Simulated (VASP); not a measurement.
# ZnCd₆Te₆Cl₂: molecular dynamics with a thermostat, by thermostat

ZnCd₆Te₆Cl₂, slab, 15 atoms in the cell. PBE, molecular dynamics; PAW potentials Cd, Te, Zn, Cl (PBE set).

| Thermostat | Mean temperature (K) | Rise of the mean potential energy above the start (meV/atom) | Electronic steps per ionic step after the first |
|---|---|---|---|
| friction on the slab alone, molecule free | 592 | -66.0 | 4.2 |
| friction on all atoms | 378 | -60.3 | 4.6 |
| friction on the molecule alone | 642 | -51.1 | 4.2 |
| Nose-Hoover on all atoms | 296 | -83.3 | 4.7 |
| none (NVE) | 847 | -51.5 | 5.0 |

Limits: molecule and slab give off energy as they settle or react, and that heats the run; 260 fs of 15 atoms are too short for converged averages.

## Input of the first row

INCAR:
```
ALGO = Fast
EDIFF = 1E-5
ENCUT = 280
GGA = PE
IBRION = 0
ISIF = 0
ISMEAR = -1
ISYM = 0
LANGEVIN_GAMMA = 20 20 0 0
LASPH = True
LCHARG = False
LREAL = Auto
LWAVE = False
MDALGO = 3
NCORE = 4
NELM = 60
NELMIN = 4
NSW = 173
POTIM = 1.5
PREC = Normal
RANDOM_SEED = 95424 0 0
SIGMA = 0.05
TEBEG = 300
TEEND = 300
```

KPOINTS:
```
k-points
0
Monkhorst-Pack
  1 2 1
```

POSCAR:
```
ZnCd6Te6Cl2
1.0
    9.0651089348      0.0000000000      0.0000000000
    0.0000000000      6.4100000000      0.0000000000
    0.0000000000      0.0000000000     26.6725544674
Cd Te Zn Cl
6 6 1 2
Selective dynamics
Direct
    0.2500000000      0.5000000000      0.2999337769  F F F
    0.7500000000      0.5000000000      0.2999337769  F F F
    0.5000000000      0.0000000000      0.3849004131  T T T
    0.0000000000      0.0000000000      0.3849004131  T T T
    0.7500000000      0.5000000000      0.4698670494  T T T
    0.2500000000      0.5000000000      0.4698670494  T T T
    0.5000000000      0.2500000000      0.2999337769  F F F
    0.0000000000      0.2500000000      0.2999337769  F F F
    0.7500000000      0.7500000000      0.3849004131  T T T
    0.2500000000      0.7500000000      0.3849004131  T T T
    0.0000000000      0.2500000000      0.4698670494  T T T
    0.5000000000      0.2500000000      0.4698670494  T T T
    0.3750000000      0.8750000000      0.5969639873  T T T
    0.3750000000      0.8750000000      0.6745718521  T T T
    0.3750000000      0.8750000000      0.5193561226  T T T
```

Commands:
```
cat potpaw_PBE.64/Cd/POTCAR potpaw_PBE.64/Te/POTCAR potpaw_PBE.64/Zn/POTCAR potpaw_PBE.64/Cl/POTCAR > POTCAR
mpirun -np 4 vasp_std > vasp.out
```

Changes of the last row against the first:
```
- MDALGO = 3
- LANGEVIN_GAMMA = 20 20 0 0
+ MDALGO = 1
+ ANDERSEN_PROB = 0.0
```

VASP 6.6.1 took 794 s on 4 cores (Intel Xeon Platinum 8488C (Sapphire Rapids)), a shared host.
